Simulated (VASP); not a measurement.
# TlCuF3 in VASP: notebook, part 2 of 2

VASP 6.6.1.

## Step 3: Single point, PBEsol

Input file INCAR:

```
  PREC = Accurate
  ENCUT = 520
  EDIFF = 1E-6
  ISMEAR = -1
  SIGMA = 0.1
  LREAL = F
  LASPH = T
  NELM = 100
  ALGO = Normal
  ISIF = 2
  LWAVE = F
  LCHARG = F
  GGA = PS
  NBANDS = 30
```

Input file KPOINTS:

```
Automatic mesh
0
Gamma
  6 6 6
```

Input file POSCAR:

```
TlCuF3
1.0
    4.0905170000      0.0000000000      0.0000000000
    0.0000000000      4.0905170000      0.0000000000
    0.0000000000      0.0000000000      4.0763290000
Tl Cu F
1 1 3
Direct
    0.5000000000      0.4755532125      0.5000000000
    0.0000000000      0.0000000000      0.0000000000
    0.0000000000      0.0000000000      0.5000000000
    0.5000000000      0.0000000000      0.0000000000
    0.0000000000      0.5000000000      0.0000000000
```

Potentials or basis: VASP PAW PBE potentials, release 64 (Tl_d, Cu, F).

On the command line:

```sh
cat potpaw_PBE.64/Tl_d/POTCAR potpaw_PBE.64/Cu/POTCAR potpaw_PBE.64/F/POTCAR > POTCAR
mpirun -np 1 vasp_std > vasp.out
```

OUTCAR:

```text
PREC = Accurate
   ENCUT = 520
   EDIFF = 1E-6
   ISMEAR = -1
   LREAL = F
   LASPH = T
   NELM = 100
   ISIF = 2
   GGA = PS

 ion  position               nearest neighbor table
   1  0.500  0.476  0.500-   4 2.82   4 2.82   3 2.82   3 2.82   5 2.89   5 2.89   5 2.89   5 2.89
                             4 2.96   4 2.96   3 2.96   3 2.96
   2  0.000  0.000  0.000-   3 2.04   3 2.04   5 2.05   4 2.05   5 2.05   4 2.05
   3  0.000  0.000  0.500-   2 2.04   2 2.04   1 2.82   1 2.82   1 2.96   1 2.96
   4  0.500  0.000  0.000-   2 2.05   2 2.05   1 2.82   1 2.82   1 2.96   1 2.96
   5  0.000  0.500  0.000-   2 2.05   2 2.05   1 2.89   1 2.89   1 2.89   1 2.89

  LATTYP: Found a simple tetragonal cell.
 ALAT       =     4.0905170000
 C/A-ratio  =     0.9965314898

  Lattice vectors:

 A1 = (   4.0905170000,   0.0000000000,   0.0000000000)
 A2 = (   0.0000000000,   4.0905170000,   0.0000000000)
 A3 = (   0.0000000000,   0.0000000000,   4.0763290000)

Analysis of symmetry for initial positions (statically):
=====================================================================
 Subroutine PRICEL returns:
 Original cell was already a primitive cell.

 Routine SETGRP: Setting up the symmetry group for a
 simple tetragonal supercell.

 Subroutine GETGRP returns: Found  4 space group operations
 (whereof  4 operations were pure point group operations)
 out of a pool of 16 trial point group operations.

The static configuration has the point symmetry C_2v.

Analysis of symmetry for dynamics (positions and initial velocities):
=====================================================================
 Subroutine PRICEL returns:
 Original cell was already a primitive cell.

 Routine SETGRP: Setting up the symmetry group for a
 simple tetragonal supercell.

 Subroutine GETGRP returns: Found  4 space group operations
 (whereof  4 operations were pure point group operations)
 out of a pool of 16 trial point group operations.

The dynamic configuration has the point symmetry C_2v.

 Subroutine INISYM returns: Found  4 space group operations
 (whereof  4 operations are pure point group operations),
 and found     1 'primitive' translations

----------------------------------------------------------------------------------------

                                     Primitive cell

  volume of cell :      68.2065

  direct lattice vectors                    reciprocal lattice vectors
     4.090517000  0.000000000  0.000000000     0.244467875  0.000000000  0.000000000
     0.000000000  4.090517000  0.000000000     0.000000000  0.244467875  0.000000000
     0.000000000  0.000000000  4.076329000     0.000000000  0.000000000  0.245318766

  length of vectors
     4.090517000  4.090517000  4.076329000     0.244467875  0.244467875  0.245318766

  position of ions in fractional coordinates (direct lattice)
     0.500000000  0.475553213  0.500000000
     0.000000000  0.000000000  0.000000000
     0.000000000  0.000000000  0.500000000
     0.500000000  0.000000000  0.000000000
     0.000000000  0.500000000  0.000000000

  ion indices of the primitive-cell ions
   primitive index   ion index
                 1           1
                 2           2
                 3           3
                 4           4
                 5           5

[... 24 lines left out ...]
 Found     64 irreducible k-points:

 Following reciprocal coordinates:
            Coordinates               Weight
  0.000000  0.000000  0.000000      1.000000
  0.166667  0.000000  0.000000      2.000000
  0.000000  0.166667  0.000000      2.000000
  0.333333  0.000000  0.000000      2.000000
  0.000000  0.333333  0.000000      2.000000
  0.500000  0.000000  0.000000      1.000000
[... 16 lines left out ...]
  0.000000  0.500000  0.166667      2.000000
  0.166667  0.166667  0.166667      8.000000
 [... further k-points ...]
   k-points           NKPTS =     64   k-points in BZ     NKDIM =     64   number of bands    NBANDS=     30
   number of dos      NEDOS =    301   number of ions     NIONS =      5
   total plane-waves  NPLWV =  27000
   dimension x,y,z NGX =    30 NGY =   30 NGZ =   30
   dimension x,y,z NGXF=    60 NGYF=   60 NGZF=   60
   ions per type =               1   1   3
   NGX,Y,Z   is equivalent  to a cutoff of  12.19, 12.19, 12.23 a.u.
   NGXF,Y,Z  is equivalent  to a cutoff of  24.39, 24.39, 24.47 a.u.
 SYSTEM =  unknown system
   PREC   = accura    normal or accurate (medium, high low for compatibility)
   ISTART =      0    job   : 0-new  1-cont  2-samecut
   ICHARG =      2    charge: 1-file 2-atom 10-const
   ISPIN  =      1    spin polarized calculation?
   LNONCOLLINEAR =      F non collinear calculations
   LSORBIT =      F    spin-orbit coupling
   LASPH  =      T    aspherical Exc in radial PAW
   ENCUT  =  520.0 eV  38.22 Ry    6.18 a.u.   7.61  7.61  7.58*2*pi/ulx,y,z
   NELM   =    100;   NELMIN=  2; NELMDL= -5     # of ELM steps
   EDIFF  = 0.1E-05   stopping-criterion for ELM
   LREAL  =      F    real-space projection
   EDIFFG = 0.1E-04   stopping-criterion for IOM
   NSW    =      0    number of steps for IOM
   IBRION =     -1    ionic relax: 0-MD 1-quasi-New 2-CG
   NFREE  =      0    steps in history (QN), initial steepest desc. (CG)
   ISIF   =      2    stress and relaxation
   ISYM   =      2    0-nonsym 1-usesym 2-fastsym
   POTIM  = 0.5000    time-step for ionic-motion
   TEBEG  =    0.0;   TEEND  =   0.0 temperature during run
   PSTRESS=    0.0 pullay stress
   NELECT =      45.0000    total number of electrons
   NUPDOWN=      -1.0000    fix difference up-down
   EMIN   =  10.00;   EMAX   =-10.00  energy-range for DOS
   EFERMI =   0.00;   METHOD = LEGACY
   ISMEAR =    -1;   SIGMA  =   0.10  broadening in eV -4-tet -1-fermi 0-gaus
   EFERMI_NEDOS =   21; number of points for ismear=-14 and -15
   IALGO  =     38    algorithm
   IMIX   =      4    mixing-type and parameters
     AMIX     =   0.40;   BMIX     =  1.00
     AMIX_MAG =   1.60;   BMIX_MAG =  1.00
  volume/ion in A,a.u.               =      13.64        92.06
  Fermi-wavevector in a.u.,A,eV,Ry     =   1.425182  2.693204 27.635405  2.031145
  Thomas-Fermi vector in A             =   2.545594
   LORBIT       =      0    0 simple, 1 ext, 2 COOP (PROOUT), +10 PAW based schemes
   GGA     = PS    functional components
   LHFCALC =     F    Hartree Fock is set to
   AEXX    =    0.0000 exact exchange contribution
   IVDW    =     0    specifies the selected vdW correction
   LEPSILON=     F    determine dielectric tensor
   LRPA    =     F    only Hartree local field effects (RPA)
 non-spin polarized calculation
  energy-cutoff  :      520.00
  volume of cell :       68.21
 maximum number of plane-waves:      1856
   NGX = 15   NGY = 15   NGZ = 15

 number of electron      44.9999941 magnetization

 Free energy of the ion-electron system (eV)
  ---------------------------------------------------
  ext. energy  EPLUGINS =         0.00000000
  ---------------------------------------------------
  free energy    TOTEN  =       -20.84057918 eV

  energy without entropy =      -20.77391639  energy(sigma->0) =      -20.80724779

 E-fermi :   2.8259     XC(G=0): -10.8119

 val. band max:        2.6313927260   @ k =   0.1667   0.1667   0.5000
 cond. band min:       2.8416718376   @ k =   0.3333   0.3333   0.5000
 fundamental gap:      0.2102791116
 Fermi energy:         2.8259315049

 k-point     1 :       0.0000    0.0000    0.0000
  band No.  band energies     occupation
      1     -19.6753      2.00000
      2     -19.0442      2.00000
      3     -19.0203      2.00000
      4      -6.1057      2.00000
      5      -6.1033      2.00000
      6      -6.0128      2.00000
[... 781 lines left out ...]
     29      15.8554      0.00000
     30      15.9292      0.00000

 [... further k-points ...]

------------------------ aborting loop because EDIFF is reached ----------------------------------------

  FORCE on cell =-STRESS in cart. coord.  units (eV):
  Direction    XX          YY          ZZ          XY          YZ          ZX
  --------------------------------------------------------------------------------------
  -------------------------------------------------------------------------------------
  Total       -0.3887511     -0.4202195     -0.3262954      0.0000000      0.0000000      0.0000000
  in kB       -9.1318030     -9.8709991     -7.6647134      0.0000000      0.0000000      0.0000000
  external PRESSURE =      -8.8891718 kB  Pullay stress =       0.0000000 kB

 VOLUME and BASIS-vectors are now :
 -----------------------------------------------------------------------------
  energy-cutoff  :      520.00
  volume of cell :       68.21
      direct lattice vectors                 reciprocal lattice vectors
     4.090517000  0.000000000  0.000000000     0.244467875  0.000000000  0.000000000
     0.000000000  4.090517000  0.000000000     0.000000000  0.244467875  0.000000000
     0.000000000  0.000000000  4.076329000     0.000000000  0.000000000  0.245318766

 POSITION                                       TOTAL-FORCE (eV/Angst)
 -----------------------------------------------------------------------------------
      2.04526      1.94526      2.03816         0.000000      0.178705      0.000000
      0.00000      0.00000      0.00000         0.000000     -0.098085      0.000000
      0.00000      0.00000      2.03816         0.000000     -0.035015      0.000000
      2.04526      0.00000      0.00000         0.000000     -0.036176      0.000000
      0.00000      2.04526      0.00000         0.000000     -0.009430      0.000000
 -----------------------------------------------------------------------------------
    total drift:                                0.000000      0.000025     -0.000000

  FREE ENERGIE OF THE ION-ELECTRON SYSTEM (eV)
  ---------------------------------------------------
  free  energy   TOTEN  =       -20.8405791819 eV

  energy  without entropy=      -20.7739163904  energy(sigma->0) =      -20.80724779
```

OSZICAR:

```text
N       E                     dE             d eps       ncg     rms          rms(c)
DAV:   1     0.462189899576E+03    0.46219E+03   -0.23326E+04  3886   0.183E+03
DAV:   2     0.222188415214E+02   -0.43997E+03   -0.40813E+03  4220   0.456E+02
DAV:   3    -0.232696909572E+02   -0.45489E+02   -0.44362E+02  4540   0.147E+02
DAV:   4    -0.244749405865E+02   -0.12052E+01   -0.12034E+01  4216   0.246E+01
DAV:   5    -0.245076144126E+02   -0.32674E-01   -0.32666E-01  4772   0.413E+00    0.116E+01
DAV:   6    -0.220155679022E+02    0.24920E+01   -0.36193E+01  5228   0.689E+01    0.991E+00
DAV:   7    -0.210856512257E+02    0.92992E+00   -0.17031E+01  4818   0.101E+02    0.386E+00
DAV:   8    -0.209573449583E+02    0.12831E+00   -0.10455E+00  5722   0.106E+01    0.229E+00
DAV:   9    -0.208463067404E+02    0.11104E+00   -0.27711E-01  5342   0.139E+01    0.784E-01
DAV:  10    -0.208407475528E+02    0.55592E-02   -0.66862E-02  5672   0.302E+00    0.232E-01
DAV:  11    -0.208405186281E+02    0.22892E-03   -0.31032E-03  5380   0.124E+00    0.793E-02
DAV:  12    -0.208405760934E+02   -0.57465E-04   -0.76378E-04  5232   0.504E-01    0.287E-02
DAV:  13    -0.208405816326E+02   -0.55392E-05   -0.11500E-04  5376   0.173E-01    0.146E-02
DAV:  14    -0.208405803943E+02    0.12384E-05   -0.16201E-05  4984   0.392E-02    0.672E-03
DAV:  15    -0.208405793310E+02    0.10632E-05   -0.61285E-06  4848   0.291E-02    0.334E-03
DAV:  16    -0.208405791819E+02    0.14912E-06   -0.51396E-07  2272   0.114E-02
   1 F= -.20840579E+02 E0= -.20807248E+02  d E =-.666628E-01
```

stdout:

```text
POSCAR found type information on POSCAR TlCuF
 POSCAR found :  3 types and       5 ions
 scaLAPACK will be used
 -----------------------------------------------------------------------------
|                                                                             |
|                                                                             |
|     You enforced a specific xc type in the INCAR file but a different       |
|     I HOPE YOU KNOW WHAT YOU ARE DOING!                                     |
|                                                                             |
 -----------------------------------------------------------------------------

 LDA part: xc-table for (Slater+PW92), standard interpolation
 POSCAR, INCAR and KPOINTS ok, starting setup
 FFT: planning ... GRIDC
 FFT: planning ... GRID_SOFT
 FFT: planning ... GRID
 WAVECAR not read
 entering main loop
```

It took 2.9 min on 1 thread of Oxide Virtual Turin-like, shared host; peak memory 0.22 GiB.

What came out:

* Free energy: -20.8406 eV
* Pressure: -0.9 GPa
* Largest force: 0.179 eV/Å
* Band gap on the k mesh: zero (an odd number of electrons rules out a gap without spin polarisation)

Forces in eV/Å, atoms in the order of the input:
```
Tl   0.000  0.179  0.000
Cu   0.000 -0.098  0.000
F    0.000 -0.035  0.000
F    0.000 -0.036  0.000
F    0.000 -0.009  0.000
```

Caveat: the PAW data sets were made with another functional, which shifts forces and pressure a little; spin-orbit coupling is left out, which moves the levels of the heavy elements; an odd number of electrons without spin polarisation forces a metal; a magnetic or distorted state may lie lower. With open d or f shells a metallic result of PBEsol can be an artefact of self-interaction; +U or a hybrid may open a gap.

## Step 4: Single point, PBEsol

Input file INCAR:

```
SYSTEM = TlCuF3
  ALGO = Normal
  EDIFF = 1E-7
  ENCUT = 520
  GGA = PS
  ISIF = 2
  ISMEAR = -1
  LASPH = .TRUE.
  LCHARG = .FALSE.
  LREAL = .FALSE.
  LWAVE = .FALSE.
  NBANDS = 30
  NELM = 80
  PREC = Accurate
  SIGMA = 0.1
```

Input file KPOINTS:

```
k-points
0
G
  6 6 6
  0 0 0
```

Edit POSCAR of step 3 so:

```diff
@@ -8,3 +8,3 @@
 Direct
-    0.5000000000      0.4755532125      0.5000000000
+    0.5000000000      0.5244467875      0.5000000000
     0.0000000000      0.0000000000      0.0000000000
```

On the command line:

```sh
cat potpaw_PBE.64/Tl_d/POTCAR potpaw_PBE.64/Cu/POTCAR potpaw_PBE.64/F/POTCAR > POTCAR
mpirun -np 1 vasp_std > vasp.out
```

It took 3.2 min on 1 thread of Oxide Virtual Turin-like, shared host; peak memory 0.22 GiB.

Results (log left out):

- Free energy: -20.8406 eV
- Pressure: -0.9 GPa
- Largest force: 0.179 eV/Å
- Band gap on the k mesh: zero (an odd number of electrons rules out a gap without spin polarisation)

Forces on the atoms (eV/Å):
```
Tl   0.000 -0.179  0.000
Cu   0.000  0.098  0.000
F    0.000  0.035  0.000
F    0.000  0.036  0.000
F    0.000  0.009  0.000
```

Stress tensor (GPa, compression positive):
```
-0.92  0.00  0.00
 0.00 -0.99  0.00
 0.00  0.00 -0.77
```

Levels at points of the mesh, in eV from the Fermi level:
| k point | band 18 | band 19 | band 20 | band 21 | band 22 | band 23 | band 24 | band 25 | band 26 | band 27 |
| --- | --- | --- | --- | --- | --- | --- | --- | --- | --- | --- |
| (0.00, 0.00, 0.00) | -3.05 | -1.80 | -1.80 | -1.80 | -1.53 | -1.52 | 5.35 | 8.16 | 8.18 | 8.22 |
| (0.50, 0.00, 0.00) | -1.81 | -1.52 | -1.24 | -1.23 | -0.63 | -0.59 | 3.58 | 7.80 | 7.84 | 8.17 |
| (0.00, 0.50, 0.00) | -1.81 | -1.52 | -1.23 | -1.23 | -0.66 | -0.57 | 3.56 | 7.80 | 7.84 | 8.16 |
| (0.50, 0.50, 0.00) | -1.43 | -1.22 | -1.22 | -1.16 | -0.32 | 0.52 | 5.03 | 5.04 | 7.43 | 8.06 |
| (0.00, 0.00, 0.50) | -1.80 | -1.52 | -1.23 | -1.23 | -0.63 | -0.57 | 3.58 | 7.80 | 7.80 | 8.18 |
| (0.50, 0.00, 0.50) | -1.44 | -1.22 | -1.21 | -1.16 | -0.33 | 0.53 | 5.04 | 5.06 | 7.40 | 8.07 |
| (0.00, 0.50, 0.50) | -1.43 | -1.21 | -1.21 | -1.16 | -0.33 | 0.54 | 5.04 | 5.05 | 7.39 | 8.07 |
| (0.50, 0.50, 0.50) | -2.14 | -1.10 | -1.10 | -1.10 | 0.52 | 0.54 | 6.56 | 6.57 | 6.57 | 9.30 |

Caveat: the PAW data sets were made with another functional, which shifts forces and pressure a little; spin-orbit coupling is left out, which moves the levels of the heavy elements; an odd number of electrons without spin polarisation forces a metal; a magnetic or distorted state may lie lower. With open d or f shells a metallic result of PBEsol can be an artefact of self-interaction; +U or a hybrid may open a gap.

The gap in the log of VASP goes by the Fermi energy; the results here count the filled bands.